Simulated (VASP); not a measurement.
# TlSn (Cmmm) in VASP: further runs, part 2 of 2

VASP 6.6.1. The steps go on from the part before.

## 3. Single point, PBEsol (strain -0.0200 x Voigt [0, 0, 0, 0, 0, 1])

File INCAR:

```
SYSTEM = TlSn
PREC = Accurate
ENCUT = 520
EDIFF = 1E-6
ISMEAR = 0
SIGMA = 0.15
LREAL = .FALSE.
LASPH = .TRUE.
NELM = 80
ALGO = Fast
ISIF = 2
LWAVE = .FALSE.
LCHARG = .FALSE.
GGA = PS
NBANDS = 20
```

File KPOINTS:

```
regular mesh
0
G
  14 14 12
  0 0 0
```

File POSCAR:

```
TlSn
1.0
    3.6147298654     -0.0361472987      0.0000000000
   -0.0361472987      3.6147298654      0.0000000000
    0.0000000000      0.0000000000      4.3750000000
Tl Sn
1 1
Direct
    0.0000000000      0.0000000000      0.0000000000
    0.5000000000      0.5000000000      0.5000000000
```

Potentials or basis: VASP PAW PBE potentials, release 64 (Tl_d, Sn_d).

Launch:

```
$ cat potpaw_PBE.64/Tl_d/POTCAR potpaw_PBE.64/Sn_d/POTCAR > POTCAR
$ mpirun -np 1 vasp_std > vasp.out
```

OUTCAR:

```text
SYSTEM = TlSn
   PREC = Accurate
   ENCUT = 520
   EDIFF = 1E-6
   ISMEAR = 0
   LREAL = .FALSE.
   LASPH = .TRUE.
   NELM = 80
   ISIF = 2
   GGA = PS

 ion  position               nearest neighbor table
   1  0.000  0.000  0.000-   2 3.34   2 3.34   2 3.34   2 3.34   2 3.38   2 3.38   2 3.38   2 3.38

   2  0.500  0.500  0.500-   1 3.34   1 3.34   1 3.34   1 3.34   1 3.38   1 3.38   1 3.38   1 3.38

  LATTYP: Found a base centered orthorhombic cell.
 ALAT       =     5.0608799999
 B/A-ratio  =     1.0202020202
 C/A-ratio  =     0.8644741626

  Lattice vectors:

 A1 = (   3.6147298654,  -0.0361472987,   0.0000000000)
 A2 = (  -0.0361472987,   3.6147298654,   0.0000000000)
 A3 = (   0.0000000000,   0.0000000000,   4.3750000000)

Analysis of symmetry for initial positions (statically):
=====================================================================
 Subroutine PRICEL returns:
 Original cell was already a primitive cell.

 Routine SETGRP: Setting up the symmetry group for a
 base centered orthorhombic supercell.

 Subroutine GETGRP returns: Found  8 space group operations
 (whereof  8 operations were pure point group operations)
 out of a pool of  8 trial point group operations.

The static configuration has the point symmetry D_2h.

Analysis of symmetry for dynamics (positions and initial velocities):
=====================================================================
 Subroutine PRICEL returns:
 Original cell was already a primitive cell.

 Routine SETGRP: Setting up the symmetry group for a
 base centered orthorhombic supercell.

 Subroutine GETGRP returns: Found  8 space group operations
 (whereof  8 operations were pure point group operations)
 out of a pool of  8 trial point group operations.

The dynamic configuration has the point symmetry D_2h.

 Subroutine INISYM returns: Found  8 space group operations
 (whereof  8 operations are pure point group operations),
 and found     1 'primitive' translations
[... 104 lines left out ...]
   TEBEG  =    0.0;   TEEND  =   0.0 temperature during run
   PSTRESS=    0.0 pullay stress
   NELECT =      27.0000    total number of electrons
   NUPDOWN=      -1.0000    fix difference up-down
   EMIN   =  10.00;   EMAX   =-10.00  energy-range for DOS
   EFERMI =   0.00;   METHOD = LEGACY
   ISMEAR =     0;   SIGMA  =   0.15  broadening in eV -4-tet -1-fermi 0-gaus
   EFERMI_NEDOS =   21; number of points for ismear=-14 and -15
   IALGO  =     68    algorithm
   IMIX   =      4    mixing-type and parameters
     AMIX     =   0.40;   BMIX     =  1.00
     AMIX_MAG =   1.60;   BMIX_MAG =  1.00
  volume/ion in A,a.u.               =      28.58       192.86
  Fermi-wavevector in a.u.,A,eV,Ry     =   1.274972  2.409348 22.116999  1.625554
  Thomas-Fermi vector in A             =   2.407710
   LORBIT       =      0    0 simple, 1 ext, 2 COOP (PROOUT), +10 PAW based schemes
   GGA     = PS    functional components
   LHFCALC =     F    Hartree Fock is set to
   AEXX    =    0.0000 exact exchange contribution
   IVDW    =     0    specifies the selected vdW correction
   LEPSILON=     F    determine dielectric tensor
   LRPA    =     F    only Hartree local field effects (RPA)
 non-spin polarized calculation
 RMM-DIIS sequential band-by-band and
 Gauss-broadening in eV      SIGMA  =   0.15
  energy-cutoff  :      520.00
  volume of cell :       57.16
 maximum number of plane-waves:      1556
   NGX = 13   NGY = 13   NGZ = 17

 number of electron      26.9999986 magnetization

 Free energy of the ion-electron system (eV)
  ---------------------------------------------------
  ext. energy  EPLUGINS =         0.00000000
  ---------------------------------------------------
  free energy    TOTEN  =        -6.79246248 eV

  energy without entropy =       -6.78269433  energy(sigma->0) =       -6.78757840

 E-fermi :   6.8521     XC(G=0): -10.3219

 val. band max:        6.8449260439   @ k =   0.2143   0.0714   0.0000
 cond. band min:       6.8525997012   @ k =   0.2857   0.2857   0.5000
 fundamental gap:      0.0076736573
 Fermi energy:         6.8521459705

 k-point     1 :       0.0000    0.0000    0.0000
  band No.  band energies     occupation
      1     -14.5953      2.00000
      2     -14.5640      2.00000
      3     -14.5348      2.00000
      4     -14.5319      2.00000
      5     -14.5198      2.00000
      6      -4.6839      2.00000
[... 541 lines left out ...]
     19      15.1780      0.00000
     20      16.6802      0.00000

 [... further k-points ...]
[... 5 lines left out ...]
  --------------------------------------------------------------------------------------
  -------------------------------------------------------------------------------------
  Total       -0.7312866     -0.7312866     -0.4198506     -0.0029165      0.0000000      0.0000000
  in kB      -20.4980183    -20.4980183    -11.7684426     -0.0817497      0.0000000      0.0000000
  external PRESSURE =     -17.5881597 kB  Pullay stress =       0.0000000 kB

 VOLUME and BASIS-vectors are now :
 -----------------------------------------------------------------------------
  energy-cutoff  :      520.00
  volume of cell :       57.16
      direct lattice vectors                 reciprocal lattice vectors
     3.614729865 -0.036147299  0.000000000     0.276673513  0.002766735  0.000000000
    -0.036147299  3.614729865  0.000000000     0.002766735  0.276673513  0.000000000
     0.000000000  0.000000000  4.375000000     0.000000000  0.000000000  0.228571429

 POSITION                                       TOTAL-FORCE (eV/Angst)
 -----------------------------------------------------------------------------------
      0.00000      0.00000      0.00000         0.000000      0.000000      0.000000
      1.78929      1.78929      2.18750        -0.000000      0.000000      0.000000
 -----------------------------------------------------------------------------------
    total drift:                                0.000000      0.000000      0.000000

  FREE ENERGIE OF THE ION-ELECTRON SYSTEM (eV)
  ---------------------------------------------------
  free  energy   TOTEN  =        -6.7924624762 eV

  energy  without entropy=       -6.7826943265  energy(sigma->0) =       -6.78757840
```

Wall time 9 min (1 thread of Intel Xeon 8259CL, shared host); peak memory 0.54 GiB.

What came out:

| Quantity | Value |
| --- | --- |
| Free energy | -6.7925 eV |
| Pressure | -1.8 GPa |
| Band gap on the k mesh | zero (an odd number of electrons rules out a gap without spin polarisation) |

Levels at points of the mesh, in eV from the Fermi level:
| k point | band 10 | band 11 | band 12 | band 13 | band 14 | band 15 | band 16 | band 17 | band 18 | band 19 |
| --- | --- | --- | --- | --- | --- | --- | --- | --- | --- | --- |
| (0.00, 0.00, 0.00) | -11.15 | -10.42 | -2.92 | -1.58 | 1.56 | 1.70 | 5.18 | 6.03 | 8.75 | 9.14 |
| (0.50, 0.00, 0.00) | -11.20 | -7.60 | -7.02 | 1.22 | 1.55 | 1.81 | 2.47 | 4.24 | 5.85 | 7.10 |
| (0.50, 0.50, 0.00) | -11.00 | -5.28 | -4.56 | -3.20 | -3.06 | 2.39 | 4.31 | 4.47 | 4.51 | 7.08 |
| (0.00, 0.00, 0.50) | -11.15 | -8.55 | -8.02 | 3.42 | 3.50 | 3.60 | 4.42 | 4.91 | 5.02 | 6.52 |
| (0.50, 0.00, 0.50) | -11.10 | -6.19 | -5.66 | -3.79 | -3.53 | 4.41 | 6.78 | 7.23 | 7.36 | 9.21 |
| (0.50, 0.50, 0.50) | -11.00 | -5.04 | -3.97 | -1.06 | -0.91 | -0.25 | -0.08 | 0.18 | 0.53 | 13.85 |

Caveat: the cell differs from its parent crystal (strain -0.0200 x Voigt [0, 0, 0, 0, 0, 1]); the PAW data sets were made with another functional, which shifts forces and pressure a little; spin-orbit coupling is left out, which moves the levels of the heavy elements.
